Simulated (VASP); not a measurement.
## ZrO2: what each functional gives for the gap

How does the band gap of ZrO2 depend on the functional? The starting structure is a measured crystal structure from the Crystallography Open Database. Cell and atoms stay as given. Meshes and data sets differ where the inputs say so.

Method: Kohn-Sham DFT with plane waves and PAW; LDA, PBE, r2SCAN, TB-mBJ, LDA + spin-orbit coupling, r2SCAN + spin-orbit coupling, TB-mBJ + spin-orbit coupling and HSE06, in VASP 6.6.1.

## Step 1: Set-up

The structure is tetragonal, space group P4_2/nmc (No. 137). The conventional cell has a = 3.596 Å, b = 3.596 Å, c = 5.177 Å, α = 90.00°, β = 90.00°, γ = 90.00°. Nearest to Zr lie 8 O at 2.08 to 2.37 Å. Nearest to O lie 4 Zr at 2.08 to 2.37 Å. Farther neighbours and most contacts between anions are not listed.

Coordinates:

```cif
data_structure
_symmetry_space_group_name_H-M 'P4_2/nmc:1'
_symmetry_Int_Tables_number 137
_cell_length_a 3.5961
_cell_length_b 3.5961
_cell_length_c 5.1770
_cell_angle_alpha 90.000
_cell_angle_beta 90.000
_cell_angle_gamma 90.000
_cell_volume 66.95
loop_
_atom_site_label
_atom_site_type_symbol
_atom_site_symmetry_multiplicity
_atom_site_Wyckoff_symbol
_atom_site_fract_x
_atom_site_fract_y
_atom_site_fract_z
_atom_site_occupancy
Zr1 Zr 2 a 0.50000 0.50000 0.50000 1
O1 O 4 d 0.50000 0.00000 0.79700 1
```

## Step 2: Bands with LDA

LDA, the lowest rung, knows the local density alone.

File INCAR:

```
SYSTEM = ZrO2
PREC = Accurate
ENCUT = 460
EDIFF = 1E-06
NELM = 100
ISMEAR = 0
SIGMA = 0.03
LREAL = .FALSE.
ALGO = Normal
GGA = CA
NBANDS = 40
LORBIT = 11
LWAVE = .FALSE.
LCHARG = .FALSE.
KPAR = 4
LASPH = .TRUE.
```

File POSCAR:

```
ZrO2
1.0
    3.5961000000      0.0000000000      0.0000000000
    0.0000000000      3.5961000000      0.0000000000
    0.0000000000      0.0000000000      5.1770000000
Zr O
2 4
Direct
    0.5000000000      0.5000000000      0.5000000000
    0.0000000000      0.0000000000      0.0000000000
    0.5000000000      0.0000000000      0.7970000000
    0.5000000000      0.0000000000      0.2970000000
    0.0000000000      0.5000000000      0.7030000000
    0.0000000000      0.5000000000      0.2030000000
```

File KPOINTS:

```
Automatic mesh
0
Gamma
6 6 4
0 0 0
```

File KPOINTS_OPT:

```
Line mode
8
Line-mode
Reciprocal
  0.00000000   0.00000000   0.00000000 GAMMA
  0.00000000   0.50000000   0.00000000 X

  0.00000000   0.50000000   0.00000000 X
  0.50000000   0.50000000   0.00000000 M

  0.50000000   0.50000000   0.00000000 M
  0.00000000   0.00000000   0.00000000 GAMMA

  0.00000000   0.00000000   0.00000000 GAMMA
  0.00000000   0.00000000   0.50000000 Z

  0.00000000   0.00000000   0.50000000 Z
  0.00000000   0.50000000   0.50000000 R

  0.00000000   0.50000000   0.50000000 R
  0.50000000   0.50000000   0.50000000 A

  0.50000000   0.50000000   0.50000000 A
  0.00000000   0.00000000   0.50000000 Z

  0.00000000   0.50000000   0.00000000 X
  0.00000000   0.50000000   0.50000000 R

  0.50000000   0.50000000   0.00000000 M
  0.50000000   0.50000000   0.50000000 A
```

PAW data sets: Zr_sv and O (LDA family, release 64).

Command:

```bash
$ mpirun -np 4 vasp_std
```

The log of the run:

```text
[banner, memory and clock lines left out]
running    4 mpi-ranks, on    1 nodes
 distrk:  each k-point on    1 cores,    4 groups
 distr:  one band on    1 cores,    1 groups

 POSCAR found type information on POSCAR ZrO
 POSCAR found :  2 types and       6 ions
 LDA part: xc-table for (Slater(with rela. corr.)+CA(PZ))
 , standard interpolation
 POSCAR, INCAR and KPOINTS ok, starting setup
 FFT: planning ... GRIDC
 FFT: planning ... GRID_SOFT
 FFT: planning ... GRID
 WAVECAR not read
 entering main loop
       N       E                     dE             d eps       ncg     rms          rms(c)
DAV:   1     0.365115097646E+03    0.36512E+03   -0.24692E+04  2400   0.112E+03
DAV:   2    -0.494755850539E+02   -0.41459E+03   -0.39183E+03  2720   0.340E+02
DAV:   3    -0.737107917768E+02   -0.24235E+02   -0.23996E+02  3528   0.757E+01
DAV:   4    -0.747524318212E+02   -0.10416E+01   -0.10385E+01  3360   0.123E+01
DAV:   5    -0.747626346690E+02   -0.10203E-01   -0.10202E-01  3040   0.130E+00    0.368E+01
DAV:   6    -0.631377073257E+02    0.11625E+02   -0.26922E+01  2800   0.369E+01    0.123E+01
DAV:   7    -0.629342422889E+02    0.20347E+00   -0.22936E+00  2888   0.827E+00    0.110E+01
DAV:   8    -0.629777950503E+02   -0.43553E-01   -0.13977E+00  2720   0.723E+00    0.102E+01
DAV:   9    -0.627970584304E+02    0.18074E+00   -0.43285E-01  2688   0.394E+00    0.436E-01
DAV:  10    -0.627979057768E+02   -0.84735E-03   -0.14461E-02  2880   0.821E-01    0.892E-01
DAV:  11    -0.627967397753E+02    0.11660E-02   -0.32587E-03  2768   0.413E-01    0.750E-02
DAV:  12    -0.627967318975E+02    0.78778E-05   -0.96061E-05  2952   0.526E-02    0.439E-02
DAV:  13    -0.627967332394E+02   -0.13419E-05   -0.88691E-06  3112   0.184E-02    0.430E-03
DAV:  14    -0.627967331408E+02    0.98620E-07   -0.86272E-07  1848   0.654E-03
   1 F= -.62796733E+02 E0= -.62796733E+02  d E =-.282937E-31
 Start KPOINTS_OPT (optional k-point list driver)
k-point batch [1-30\72]
       N       E                     dE             ncg
DAV:   1     0.140637195498E+04   -0.24461E+05     2400
DAV:   2    -0.105692244751E+05   -0.11976E+05     2792
DAV:   3    -0.112816191377E+05   -0.71239E+03     3680
DAV:   4    -0.113114330180E+05   -0.29814E+02     3184
DAV:   5    -0.113119509193E+05   -0.51790E+00     3168
DAV:   6    -0.113119543636E+05   -0.34443E-02     2992
DAV:   7    -0.113119544307E+05   -0.67105E-04     3024
DAV:   8    -0.113119544322E+05   -0.14712E-05     1864
DAV:   9    -0.113119544323E+05   -0.98229E-07     1784
[...]
k-point batch [61-72\72]
       N       E                     dE             ncg
DAV:   1     0.258913261335E+05   -0.19191E+05      960
DAV:   2     0.210637298545E+05   -0.48276E+04     1128
DAV:   3     0.207732997756E+05   -0.29043E+03     1456
DAV:   4     0.207622439092E+05   -0.11056E+02     1304
DAV:   5     0.207620359329E+05   -0.20798E+00     1200
DAV:   6     0.207620347145E+05   -0.12183E-02     1160
DAV:   7     0.207620346882E+05   -0.26316E-04     1168
DAV:   8     0.207620346876E+05   -0.58403E-06      856
```

Wall time 21 s (4 MPI ranks of AMD EPYC 9R45, shared host); peak memory 0.76 GiB.

The logs omit lines about the potential files and the build; timing stands in the text.

OUTCAR, selected parts (step 2):

```text
ion  position               nearest neighbor table
   1  0.500  0.500  0.500-   4 2.08   5 2.08   4 2.08   5 2.08   3 2.37   3 2.37   6 2.37   6 2.37
                             2 3.63   2 3.63   2 3.63   2 3.63   2 3.63   2 3.63   2 3.63   2 3.63
   2  0.000  0.000  0.000-   3 2.08   6 2.08   6 2.08   3 2.08   5 2.37   5 2.37   4 2.37   4 2.37
                             1 3.63   1 3.63   1 3.63   1 3.63   1 3.63   1 3.63   1 3.63   1 3.63
   3  0.500  0.000  0.797-   2 2.08   2 2.08   1 2.37   1 2.37
   4  0.500  0.000  0.297-   1 2.08   1 2.08   2 2.37   2 2.37
   5  0.000  0.500  0.703-   1 2.08   1 2.08   2 2.37   2 2.37
   6  0.000  0.500  0.203-   2 2.08   2 2.08   1 2.37   1 2.37

  LATTYP: Found a simple tetragonal cell.
 ALAT       =     3.5961000000
 C/A-ratio  =     1.4396151386

 Subroutine GETGRP returns: Found 16 space group operations
 (whereof  8 operations were pure point group operations)

The static configuration has the point symmetry D_2d.
 The point group associated with its full space group is D_4h.

 Found     30 irreducible k-points:

   k-points           NKPTS =     30   k-points in BZ     NKDIM =     30   number of bands    NBANDS=     40

   dimension x,y,z NGX =    28 NGY =   28 NGZ =   36
   dimension x,y,z NGXF=    56 NGYF=   56 NGZF=   72

   ENCUT  =  460.0 eV  33.81 Ry    5.81 a.u.   6.29  6.29  9.05*2*pi/ulx,y,z

   NELECT =      48.0000    total number of electrons

 k-points in reciprocal lattice and weights: Automatic mesh
   0.00000000  0.00000000  0.00000000       0.007
   0.16666667  0.00000000  0.00000000       0.028
   0.33333333  0.00000000  0.00000000       0.028
   0.50000000  0.00000000  0.00000000       0.014
   0.16666667  0.16666667  0.00000000       0.028
   0.33333333  0.16666667  0.00000000       0.056
   0.50000000  0.16666667  0.00000000       0.028
   0.33333333  0.33333333  0.00000000       0.028
   0.50000000  0.33333333  0.00000000       0.028
[...]
0.50000000  0.33333333  0.50000000       0.028
   0.50000000  0.50000000  0.50000000       0.007

 average (electrostatic) potential at core
       1 -75.7797       2 -75.7797       3 -68.0217       4 -68.0217       5 -68.0217
       6 -68.0217

 E-fermi :   6.4099

 k-point     1 :       0.0000    0.0000    0.0000
  band No.  band energies     occupation
    ...
     20       4.8967      2.00000
     21       5.6090      2.00000
     22       6.0509      2.00000
     23       6.0509      2.00000
     24       6.0660      2.00000
     25      10.0710      0.00000
     26      10.5694      0.00000
     27      11.2083      0.00000
     28      11.3675      0.00000
     29      12.7907      0.00000
    ...

 k-point     2 :       0.1667    0.0000    0.0000
  band No.  band energies     occupation
    ...
     20       4.7865      2.00000
     21       5.5011      2.00000
     22       5.5411      2.00000
     23       5.9830      2.00000
     24       6.1225      2.00000
     25      10.5280      0.00000
     26      10.7349      0.00000
     27      11.0727      0.00000
     28      11.3954      0.00000
     29      12.9413      0.00000
    ...

 k-point     3 :       0.3333    0.0000    0.0000
  band No.  band energies     occupation
    ...
     20       4.2307      2.00000
     21       4.6610      2.00000
     22       5.3734      2.00000
     23       5.9344      2.00000
     24       6.1623      2.00000
     25      10.6746      0.00000
     26      10.7258      0.00000
     27      11.1942      0.00000
     28      11.4661      0.00000
     29      12.8298      0.00000
    ...

  Total       -3.2198019     -3.2198019     -2.8854926      0.0000000      0.0000000      0.0000000
  in kB      -77.0545070    -77.0545070    -69.0540037      0.0000000      0.0000000      0.0000000
  external PRESSURE =     -74.3876726 kB  Pullay stress =       0.0000000 kB

  energy-cutoff  :      460.00
  volume of cell :       66.95
      direct lattice vectors                 reciprocal lattice vectors
     3.596100000  0.000000000  0.000000000     0.278079030  0.000000000  0.000000000
     0.000000000  3.596100000  0.000000000     0.000000000  0.278079030  0.000000000
     0.000000000  0.000000000  5.177000000     0.000000000  0.000000000  0.193162063

 POSITION                                       TOTAL-FORCE (eV/Angst)
 -----------------------------------------------------------------------------------
      1.79805      1.79805      2.58850        -0.000000     -0.000000      0.000000
      0.00000      0.00000      0.00000        -0.000000      0.000000      0.000000
      1.79805      0.00000      4.12607         0.000000      0.000000      0.049873
      1.79805      0.00000      1.53757        -0.000000      0.000000      0.049873
      0.00000      1.79805      3.63943        -0.000000     -0.000000     -0.049873
      0.00000      1.79805      1.05093         0.000000      0.000000     -0.049873
 -----------------------------------------------------------------------------------
    total drift:                                0.000000      0.000000      0.000000

  FREE ENERGIE OF THE ION-ELECTRON SYSTEM (eV)
  ---------------------------------------------------
  free  energy   TOTEN  =       -62.7967331408 eV

  energy  without entropy=      -62.7967331408  energy(sigma->0) =      -62.79673314

 total charge
# of ion       s       p       d       tot
------------------------------------------
    1        2.181   6.052   1.395   9.629
    2        2.181   6.052   1.395   9.629
    3        1.561   3.516   0.000   5.077
    4        1.561   3.516   0.000   5.077
    5        1.561   3.516   0.000   5.077
    6        1.561   3.516   0.000   5.077
--------------------------------------------------
tot         10.607  26.169   2.790  39.566

[... 3 further parts left out ...]
```

At this level the cell is under a tension of 7.4 GPa, so at these settings it is away from equilibrium.

LDA gives a least gap of 3.887 eV, and a least direct gap of 4.005 eV.

## Step 3: Bands with PBE

PBE, the usual starting point, adds the gradient of the density.

INCAR: that of step 2 with these lines changed.

```diff
@@ -9,3 +9,3 @@
 ALGO = Normal
-GGA = CA
+GGA = PE
 NBANDS = 40
```

POSCAR is that of step 2.

KPOINTS is that of step 2.

KPOINTS_OPT is that of step 2.

PAW data sets: Zr_sv and O (PBE family, release 64).

Command:

```bash
$ mpirun -np 4 vasp_std
```

The log of the run:

```text
[banner, memory and clock lines left out]
running    4 mpi-ranks, on    1 nodes
[...]
LDA part: xc-table for (Slater+PW92), standard interpolation
 POSCAR, INCAR and KPOINTS ok, starting setup
[...]
entering main loop
       N       E                     dE             d eps       ncg     rms          rms(c)
DAV:   1     0.372798142562E+03    0.37280E+03   -0.24807E+04  2400   0.112E+03
DAV:   2    -0.440473444328E+02   -0.41685E+03   -0.39386E+03  2736   0.340E+02
DAV:   3    -0.684527883661E+02   -0.24405E+02   -0.24166E+02  3504   0.759E+01
DAV:   4    -0.695333642134E+02   -0.10806E+01   -0.10773E+01  3368   0.125E+01
[...]
DAV:  12    -0.573099396388E+02   -0.16044E-04   -0.10232E-04  2936   0.588E-02    0.416E-02
DAV:  13    -0.573099632555E+02   -0.23617E-04   -0.50665E-05  2880   0.408E-02    0.118E-02
DAV:  14    -0.573099636623E+02   -0.40676E-06   -0.14930E-06  2216   0.106E-02
   1 F= -.57309964E+02 E0= -.57309964E+02  d E =-.191061E-13
 Start KPOINTS_OPT (optional k-point list driver)
k-point batch [1-30\72]
       N       E                     dE             ncg
DAV:   1     0.171936007481E+04   -0.24148E+05     2400
DAV:   2    -0.103187616215E+05   -0.12038E+05     2800
DAV:   3    -0.110346957129E+05   -0.71593E+03     3696
DAV:   4    -0.110652936766E+05   -0.30598E+02     3192
DAV:   5    -0.110658303402E+05   -0.53666E+00     3176
DAV:   6    -0.110658337734E+05   -0.34331E-02     2952
DAV:   7    -0.110658338113E+05   -0.37945E-04     3016
DAV:   8    -0.110658338118E+05   -0.51408E-06     1832
[...]
k-point batch [61-72\72]
       N       E                     dE             ncg
DAV:   1     0.260142337866E+05   -0.19068E+05      960
DAV:   2     0.211644630871E+05   -0.48498E+04     1136
DAV:   3     0.208725720687E+05   -0.29189E+03     1448
DAV:   4     0.208612794075E+05   -0.11293E+02     1304
DAV:   5     0.208610541267E+05   -0.22528E+00     1192
DAV:   6     0.208610528623E+05   -0.12645E-02     1168
DAV:   7     0.208610528351E+05   -0.27118E-04     1152
DAV:   8     0.208610528345E+05   -0.61333E-06      840
```

It took 22 s on 4 MPI ranks; peak memory 0.83 GiB; 84 s of CPU time.

Parts of OUTCAR (step 3):

```text
  Total        1.9208083      1.9208083      2.2713493      0.0000000      0.0000000     -0.0000000
  in kB       45.9677155     45.9677155     54.3566674      0.0000000      0.0000000     -0.0000000
  external PRESSURE =      48.7640328 kB  Pullay stress =       0.0000000 kB

 POSITION                                       TOTAL-FORCE (eV/Angst)
 -----------------------------------------------------------------------------------
      1.79805      1.79805      2.58850        -0.000000      0.000000      0.000000
      0.00000      0.00000      0.00000         0.000000     -0.000000      0.000000
      1.79805      0.00000      4.12607         0.000000      0.000000      0.025544
      1.79805      0.00000      1.53757        -0.000000      0.000000      0.025544
      0.00000      1.79805      3.63943        -0.000000      0.000000     -0.025544
      0.00000      1.79805      1.05093         0.000000     -0.000000     -0.025544
 -----------------------------------------------------------------------------------
    total drift:                                0.000000      0.000000      0.000000

  FREE ENERGIE OF THE ION-ELECTRON SYSTEM (eV)
  ---------------------------------------------------
  free  energy   TOTEN  =       -57.3099636623 eV

  energy  without entropy=      -57.3099636623  energy(sigma->0) =      -57.30996366

[... 2 parts as in an earlier step ...]

[... 1 further part left out ...]
[key lines of the parts left out:]
E-fermi :   6.5974
```

PBE gives a least gap of 4.005 eV, and a least direct gap of 4.122 eV. The least gap is +0.118 eV from that of LDA.

## Step 4: Bands with r2SCAN

r2SCAN adds the kinetic-energy density, costs more than a GGA and is run with LASPH.

INCAR: that of step 3 with these lines changed.

```diff
@@ -9,3 +9,4 @@
 ALGO = Normal
-GGA = PE
+METAGGA = R2SCAN
+LASPH = .TRUE.
 NBANDS = 40
@@ -15,2 +16 @@
 KPAR = 4
-LASPH = .TRUE.
```

POSCAR is that of step 3.

KPOINTS is that of step 3.

KPOINTS_OPT is that of step 3.

Command:

```bash
$ mpirun -np 4 vasp_std
```

The log of the run:

```text
[banner, memory and clock lines left out]
running    4 mpi-ranks, on    1 nodes
[...]
|                                                                             |
|               ----> ADVICE to this user running VASP <----                  |
|                                                                             |
|     You enforced a specific xc type in the INCAR file but a different       |
|     [... a line on the potential file left out ...]
|     I HOPE YOU KNOW WHAT YOU ARE DOING!                                     |
|                                                                             |

 LDA part: xc-table for (None), standard interpolation
 POSCAR, INCAR and KPOINTS ok, starting setup
[...]
entering main loop
       N       E                     dE             d eps       ncg     rms          rms(c)
DAV:   1     0.330839013684E+03    0.33084E+03   -0.25243E+04  2400   0.115E+03
DAV:   2    -0.956101681468E+02   -0.42645E+03   -0.40270E+03  2744   0.350E+02
[...]
DAV:  14    -0.918953228969E+02    0.20821E-05   -0.39370E-06  2832   0.147E-02    0.300E-03
DAV:  15    -0.918953228611E+02    0.35777E-07   -0.45675E-07  1688   0.449E-03
   1 F= -.91895323E+02 E0= -.91895323E+02  d E =-.180657E-32
 Start KPOINTS_OPT (optional k-point list driver)
k-point batch [1-30\72]
       N       E                     dE             ncg
DAV:   1     0.105286883955E+04   -0.24814E+05     2400
DAV:   2    -0.114835489782E+05   -0.12536E+05     2800
DAV:   3    -0.122148323619E+05   -0.73128E+03     3696
DAV:   4    -0.122459187597E+05   -0.31086E+02     3168
DAV:   5    -0.122464419878E+05   -0.52323E+00     3144
DAV:   6    -0.122464457730E+05   -0.37852E-02     3008
DAV:   7    -0.122464458132E+05   -0.40210E-04     3000
DAV:   8    -0.122464458139E+05   -0.68614E-06     1864
[...]
k-point batch [61-72\72]
       N       E                     dE             ncg
DAV:   1     0.257477066860E+05   -0.19335E+05      960
DAV:   2     0.206986424787E+05   -0.50491E+04     1136
DAV:   3     0.204019362855E+05   -0.29671E+03     1440
DAV:   4     0.203896654694E+05   -0.12271E+02     1312
DAV:   5     0.203894232194E+05   -0.24225E+00     1216
DAV:   6     0.203894218980E+05   -0.13214E-02     1192
DAV:   7     0.203894218685E+05   -0.29529E-04     1192
DAV:   8     0.203894218677E+05   -0.75511E-06      824
```

It took 83 s on 4 MPI ranks; peak memory 0.8 GiB.

Parts of OUTCAR (step 4):

```text
  Total        0.3809594      0.3809594      0.7839046      0.0000000      0.0000000      0.0000000
  in kB        9.1169094      9.1169094     18.7599687      0.0000000      0.0000000      0.0000000
  external PRESSURE =      12.3312625 kB  Pullay stress =       0.0000000 kB

 POSITION                                       TOTAL-FORCE (eV/Angst)
 -----------------------------------------------------------------------------------
      1.79805      1.79805      2.58850         0.000000      0.000000      0.000000
      0.00000      0.00000      0.00000         0.000000     -0.000000      0.000000
      1.79805      0.00000      4.12607         0.000000     -0.000000      0.042231
      1.79805      0.00000      1.53757         0.000000      0.000000      0.042231
      0.00000      1.79805      3.63943         0.000000     -0.000000     -0.042231
      0.00000      1.79805      1.05093         0.000000     -0.000000     -0.042231
 -----------------------------------------------------------------------------------
    total drift:                                0.000000      0.000000      0.000000

  FREE ENERGIE OF THE ION-ELECTRON SYSTEM (eV)
  ---------------------------------------------------
  free  energy   TOTEN  =       -91.8953228611 eV

  energy  without entropy=      -91.8953228611  energy(sigma->0) =      -91.89532286

[... 2 parts as in an earlier step ...]

[... 1 further part left out ...]
[key lines of the parts left out:]
E-fermi :   6.3662
```

r2SCAN gives a least gap of 4.541 eV, and a least direct gap of 4.664 eV. The least gap is +0.654 eV from that of LDA.

(Continued in part 2 of 3.)

[Lines on the potential files, build, host, timing and source positions are cut from VASP's logs without a mark.]

[Logs are printed without paths, hosts, clocks, repeated set-up lines and the standing remarks that a program may print on its own settings, such as how far it seeks lower states.]

[Hosts, paths, dates, database ids (printed as entryN), source tags and the programs' standing remarks are cut or masked in the printed files.]
